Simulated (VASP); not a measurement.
# Sn2Ir (Fm-3m) in VASP: notebook

The runs below take Sn2Ir through single point, with r2SCAN.

All numbers are computed with VASP 6.6.1; they aren't measurements. Logs are shortened: lines on timing, memory, paths and dates and some standing lists are left out, and cuts for length are marked.

### Step 1. The cell of the first run

Symmetry: Fm-3m, No. 225, cubic system. The conventional cell has a = 6.421 Å, b = 6.421 Å, c = 6.421 Å, α = 90.00°, β = 90.00°, γ = 90.00°. Sn (site symmetry -43m) has 4 Ir at 2.78 Å and 6 Sn at 3.21 Å within 3.7 Å. Ir (site symmetry m-3m) has 8 Sn at 2.78 Å within 3.7 Å.

### Step 2. Single point, r2SCAN

Input file POSCAR:

```
Sn2Ir
1.0
    0.0000000000      3.2107021507      3.2107021507
    3.2107021507      0.0000000000      3.2107021507
    3.2107021507      3.2107021507      0.0000000000
Sn Ir
2 1
Direct
    0.2500000000      0.2500000000      0.2500000000
    0.7500000000      0.7500000000      0.7500000000
    0.0000000000      0.0000000000      0.0000000000
```

Input file INCAR.step1:

```
PREC = Accurate
ENCUT = 520
ISMEAR = -1
SIGMA = 0.15
LREAL = F
LASPH = T
NELM = 60
NBANDS = 26
GGA = PE
ALGO = Normal
EDIFF = 1E-4
LWAVE = T
LCHARG = F
```

Input file INCAR.step2:

```
PREC = Accurate
ENCUT = 520
EDIFF = 1E-6
ISMEAR = -1
SIGMA = 0.15
LREAL = F
LASPH = T
NELM = 60
ALGO = Normal
ISIF = 2
LWAVE = F
LCHARG = F
METAGGA = R2SCAN
LMIXTAU = T
NBANDS = 26
ISTART = 1
```

Input file KPOINTS:

```
Automatic mesh
0
Gamma
  8 8 8
```

Potentials or basis: VASP PAW PBE potentials, release 64 (Sn_d, Ir).

On the command line:

```sh
> cat potpaw_PBE.64/Sn_d/POTCAR potpaw_PBE.64/Ir/POTCAR > POTCAR
> cp INCAR.step1 INCAR
> mpirun -np 1 vasp_std > vasp.out
> cp INCAR.step2 INCAR
> mpirun -np 1 vasp_std > vasp.out
```

OUTCAR:

```text
PREC = Accurate
   ENCUT = 520
   EDIFF = 1E-6
   ISMEAR = -1
   LREAL = F
   LASPH = T
   NELM = 60
   ISIF = 2
   METAGGA = R2SCAN
   ISTART = 1

 ion  position               nearest neighbor table
   1  0.250  0.250  0.250-   3 2.78   3 2.78   3 2.78   3 2.78   2 3.21   2 3.21   2 3.21   2 3.21
                             2 3.21   2 3.21
   2  0.750  0.750  0.750-   3 2.78   3 2.78   3 2.78   3 2.78   1 3.21   1 3.21   1 3.21   1 3.21
                             1 3.21   1 3.21
   3  0.000  0.000  0.000-   2 2.78   1 2.78   2 2.78   1 2.78   2 2.78   2 2.78   1 2.78   1 2.78

  LATTYP: Found a face centered cubic cell.
 ALAT       =     6.4214043014

  Lattice vectors:

 A1 = (   0.0000000000,   3.2107021507,   3.2107021507)
 A2 = (   3.2107021507,   0.0000000000,   3.2107021507)
 A3 = (   3.2107021507,   3.2107021507,   0.0000000000)

Analysis of symmetry for initial positions (statically):
=====================================================================
 Subroutine PRICEL returns:
 Original cell was already a primitive cell.

 Routine SETGRP: Setting up the symmetry group for a
 face centered cubic supercell.

 Subroutine GETGRP returns: Found 48 space group operations
 (whereof 48 operations were pure point group operations)
 out of a pool of 48 trial point group operations.

The static configuration has the point symmetry O_h .

Analysis of symmetry for dynamics (positions and initial velocities):
=====================================================================
 Subroutine PRICEL returns:
 Original cell was already a primitive cell.

 Routine SETGRP: Setting up the symmetry group for a
 face centered cubic supercell.

 Subroutine GETGRP returns: Found 48 space group operations
 (whereof 48 operations were pure point group operations)
 out of a pool of 48 trial point group operations.

The dynamic configuration has the point symmetry O_h .

 Subroutine INISYM returns: Found 48 space group operations
 (whereof 48 operations are pure point group operations),
 and found     1 'primitive' translations

----------------------------------------------------------------------------------------

                                     Primitive cell
[... 81 lines left out ...]
   NGX,Y,Z   is equivalent  to a cutoff of  13.18, 13.18, 13.18 a.u.
   NGXF,Y,Z  is equivalent  to a cutoff of  26.36, 26.36, 26.36 a.u.
 SYSTEM =  unknown system
   PREC   = accura    normal or accurate (medium, high low for compatibility)
   ISTART =      1    job   : 0-new  1-cont  2-samecut
   ICHARG =      0    charge: 1-file 2-atom 10-const
   ISPIN  =      1    spin polarized calculation?
   LNONCOLLINEAR =      F non collinear calculations
   LSORBIT =      F    spin-orbit coupling
   LASPH  =      T    aspherical Exc in radial PAW
   ENCUT  =  520.0 eV  38.22 Ry    6.18 a.u.   8.44  8.44  8.44*2*pi/ulx,y,z
   NELM   =     60;   NELMIN=  2; NELMDL=  0     # of ELM steps
   EDIFF  = 0.1E-05   stopping-criterion for ELM
   LREAL  =      F    real-space projection
   EDIFFG = 0.1E-04   stopping-criterion for IOM
   NSW    =      0    number of steps for IOM
   IBRION =     -1    ionic relax: 0-MD 1-quasi-New 2-CG
   NFREE  =      0    steps in history (QN), initial steepest desc. (CG)
   ISIF   =      2    stress and relaxation
   ISYM   =      2    0-nonsym 1-usesym 2-fastsym
   POTIM  = 0.5000    time-step for ionic-motion
   TEBEG  =    0.0;   TEEND  =   0.0 temperature during run
   PSTRESS=    0.0 pullay stress
   NELECT =      37.0000    total number of electrons
   NUPDOWN=      -1.0000    fix difference up-down
   EMIN   =  10.00;   EMAX   =-10.00  energy-range for DOS
   EFERMI =   0.00;   METHOD = LEGACY
   ISMEAR =    -1;   SIGMA  =   0.15  broadening in eV -4-tet -1-fermi 0-gaus
   EFERMI_NEDOS =   21; number of points for ismear=-14 and -15
   IALGO  =     38    algorithm
   IMIX   =      4    mixing-type and parameters
     AMIX     =   0.40;   BMIX     =  1.00
     AMIX_MAG =   1.60;   BMIX_MAG =  1.00
  volume/ion in A,a.u.               =      22.07       148.90
  Fermi-wavevector in a.u.,A,eV,Ry     =   1.348545  2.548380 24.743190  1.818573
  Thomas-Fermi vector in A             =   2.476205
   LORBIT       =      0    0 simple, 1 ext, 2 COOP (PROOUT), +10 PAW based schemes
   METAGGA = R2SCAN    functional components
   LHFCALC =     F    Hartree Fock is set to
   AEXX    =    0.0000 exact exchange contribution
   IVDW    =     0    specifies the selected vdW correction
   LEPSILON=     F    determine dielectric tensor
   LRPA    =     F    only Hartree local field effects (RPA)
 non-spin polarized calculation
  energy-cutoff  :      520.00
  volume of cell :       66.20
 maximum number of plane-waves:      1812
 NGX is ok and might be reduce to    36
   NGX = 17   NGY = 17   NGZ = 17

 number of electron      37.0000011 magnetization

 Free energy of the ion-electron system (eV)
  ---------------------------------------------------
  ext. energy  EPLUGINS =         0.00000000
  ---------------------------------------------------
  free energy    TOTEN  =      -102.82336984 eV

  energy without entropy =     -102.72647613  energy(sigma->0) =     -102.77492298

 E-fermi :   8.4045     XC(G=0): -12.1354

 val. band max:        8.3909496992   @ k =   0.3750   0.1250   0.0000
 cond. band min:       8.4205769473   @ k =  -0.1250   0.1250   0.0000
 fundamental gap:      0.0296272481
 Fermi energy:         8.4045027233

 k-point     1 :       0.0000    0.0000    0.0000
  band No.  band energies     occupation
      1     -13.7996      2.00000
      2     -13.7996      2.00000
      3     -13.6909      2.00000
      4     -13.6909      2.00000
      5     -13.6909      2.00000
      6     -13.5376      2.00000
[... 685 lines left out ...]
     25      16.0132      0.00000
     26      18.5836      0.00000

 [... further k-points ...]
[... 5 lines left out ...]
  --------------------------------------------------------------------------------------
  -------------------------------------------------------------------------------------
  Total       -1.1184491     -1.1184491     -1.1184491      0.0000000      0.0000000     -0.0000000
  in kB      -27.0705289    -27.0705289    -27.0705289      0.0000000      0.0000000     -0.0000000
  external PRESSURE =     -27.0705289 kB  Pullay stress =       0.0000000 kB

 VOLUME and BASIS-vectors are now :
 -----------------------------------------------------------------------------
  energy-cutoff  :      520.00
  volume of cell :       66.20
      direct lattice vectors                 reciprocal lattice vectors
     0.000000000  3.210702151  3.210702151    -0.155729176  0.155729176  0.155729176
     3.210702151  0.000000000  3.210702151     0.155729176 -0.155729176  0.155729176
     3.210702151  3.210702151  0.000000000     0.155729176  0.155729176 -0.155729176

 POSITION                                       TOTAL-FORCE (eV/Angst)
 -----------------------------------------------------------------------------------
      1.60535      1.60535      1.60535        -0.000000     -0.000000     -0.000000
      4.81605      4.81605      4.81605         0.000000      0.000000      0.000000
      0.00000      0.00000      0.00000        -0.000000     -0.000000     -0.000000
 -----------------------------------------------------------------------------------
    total drift:                                0.000000      0.000000      0.000000

  FREE ENERGIE OF THE ION-ELECTRON SYSTEM (eV)
  ---------------------------------------------------
  free  energy   TOTEN  =      -102.8233698359 eV

  energy  without entropy=     -102.7264761279  energy(sigma->0) =     -102.77492298
```

OUTCAR.step1:

```text
PREC = Accurate
   ENCUT = 520
   ISMEAR = -1
   LREAL = F
   LASPH = T
[... 922 lines left out ...]
      1.60535      1.60535      1.60535         0.000000      0.000000      0.000000
      4.81605      4.81605      4.81605        -0.000000     -0.000000     -0.000000
      0.00000      0.00000      0.00000        -0.000000      0.000000     -0.000000
 -----------------------------------------------------------------------------------
    total drift:                                0.000000      0.000000      0.000000

  FREE ENERGIE OF THE ION-ELECTRON SYSTEM (eV)
  ---------------------------------------------------
  free  energy   TOTEN  =       -17.4282054433 eV

  energy  without entropy=      -17.3247501114  energy(sigma->0) =      -17.37647778
```

Wall time 2.6 min (1 thread of AMD EPYC 9R45 (Zen 5), shared host); peak memory 0.21 GiB.

What came out:

```
Free energy            : -102.8234 eV
Pressure               : -2.7 GPa
Band gap on the k mesh : zero (an odd number of electrons rules out a gap without spin polarisation)
```

Caveat: the PAW data sets were made with another functional, which shifts forces and pressure a little; spin-orbit coupling is left out, which moves the levels of the heavy elements.

### Step 3. Single point, r2SCAN

This run uses another cell than the first one, of 22.49 Å³/atom.

Input file POSCAR:

```
Sn2Ir
1.0
    0.0000000000      3.2311530343      3.2311530343
    3.2311530343      0.0000000000      3.2311530343
    3.2311530343      3.2311530343      0.0000000000
Sn Ir
2 1
Direct
    0.2500000000      0.2500000000      0.2500000000
    0.7500000000      0.7500000000      0.7500000000
    0.0000000000      0.0000000000      0.0000000000
```

Input file INCAR.step1:

```
PREC = Accurate ; ENCUT = 520
ISMEAR = -1 ; SIGMA = 0.15
LREAL = False ; LASPH = True
NELM = 100 ; NBANDS = 26
GGA = PE ; ALGO = Normal
EDIFF = 1E-4 ; LWAVE = True
LCHARG = False
```

Input file INCAR.step2:

```
PREC = Accurate ; ENCUT = 520
EDIFF = 1E-6 ; ISMEAR = -1
SIGMA = 0.15 ; LREAL = False
LASPH = True ; NELM = 100
ALGO = Normal ; ISIF = 2
LWAVE = False ; LCHARG = False
METAGGA = R2SCAN ; LMIXTAU = True
NBANDS = 26 ; ISTART = 1
```

KPOINTS is that of step 2.

Potentials or basis: VASP PAW PBE potentials, release 64 (Sn_d, Ir).

On the command line:

```sh
> cat potpaw_PBE.64/Sn_d/POTCAR potpaw_PBE.64/Ir/POTCAR > POTCAR
> cp INCAR.step1 INCAR
> mpirun -np 1 vasp_std > vasp.out
> cp INCAR.step2 INCAR
> mpirun -np 1 vasp_std > vasp.out
```

Wall time 2.5 min (1 thread of AMD EPYC 9R45 (Zen 5), shared host); peak memory 0.21 GiB.

The run converged. Its results:

```
Free energy            : -102.7942 eV
Pressure               : -4.7 GPa
Band gap on the k mesh : zero (an odd number of electrons rules out a gap without spin polarisation)
```

Levels at points of the mesh, in eV from the Fermi level:
```
           k point  band 15  band 16  band 17  band 18  band 19  band 20  band 21  band 22  band 23  band 24
(0.00, 0.00, 0.00)    -2.25    -2.13    -2.13     3.58     3.58     3.58     3.92     3.92     3.92     4.89
(0.50, 0.00, 0.00)    -2.86    -2.03    -2.03    -0.06    -0.06     1.53     2.51     4.20     4.20     9.09
(0.50, 0.50, 0.00)    -2.89    -2.41    -2.41    -2.19    -1.94     1.25     3.50     8.27     8.27     8.51
```

Caveat: the cell stands under tension; the PAW data sets were made with another functional, which shifts forces and pressure a little; spin-orbit coupling is left out, which moves the levels of the heavy elements.

The gap in the log of VASP goes by the Fermi energy; the results here count the filled bands.